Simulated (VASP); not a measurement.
## TiRh: single point with LDA

TiRh:

```
Ti Rh
1.0
     3.11520    0.00000    0.00000
     0.00000    3.11520    0.00000
     0.00000    0.00000    3.11520
Ti Rh
1 1
Cartesian
  1.5143 1.5143 1.5143
  0.0000 0.0000 0.0000
```

The cell comes from a database or a generator and needn't be the stable form of this composition.

The cell isn't the ideal one: all Ti atoms moved +0.075 Å, as atom 1 towards its neighbour atom 2 (Rh) at 2.698 Å.

| Property | Result |
| --- | --- |
| Program | VASP 6.6.1 |
| Task | single point |
| Functional | LDA |
| Potentials or basis | VASP PAW LDA potentials, release 64 (Ti_sv, Rh_pv) |
| Cutoff | 520 eV |
| k mesh | 16 × 16 × 16 |
| Occupations | gaussian, width 0.15 eV |
| Spin | no spin polarisation |

```yaml
Pressure: -12.4 GPa
Largest_force: 0.227 eV/Å
Band_gap_on_the_k_mesh: none (metal or under the smearing width)
```

Forces on the atoms (eV/Å):
```
Ti   0.131  0.131  0.131
Rh  -0.131 -0.131 -0.131
```

Stress tensor (GPa, compression positive):
```
-12.44   0.05   0.05
  0.05 -12.44   0.05
  0.05   0.05 -12.44
```

Levels at points of the mesh, in eV from the Fermi level:
```tsv
k point	band 9	band 10	band 11	band 12	band 13	band 14	band 15	band 16	band 17	band 18
(0.00, 0.00, 0.00)	-5.14	-5.14	-2.35	-2.32	-2.32	0.74	0.74	2.40	2.40	2.43
(0.50, 0.00, 0.00)	-3.91	-3.51	-2.65	-2.62	-1.71	-1.07	0.28	0.28	0.49	1.48
(0.50, 0.50, 0.00)	-5.03	-3.61	-3.60	-0.84	-0.10	0.73	0.73	1.20	2.28	2.65
(0.50, 0.50, 0.50)	-3.98	-3.98	-1.80	-1.80	-1.79	-0.78	-0.78	2.34	2.34	7.85
```

It took 2.1 min on 1 thread of Intel(R) Xeon(R) 6975P-C (Granite Rapids), with other jobs on the host, peak memory 0.34 GiB.
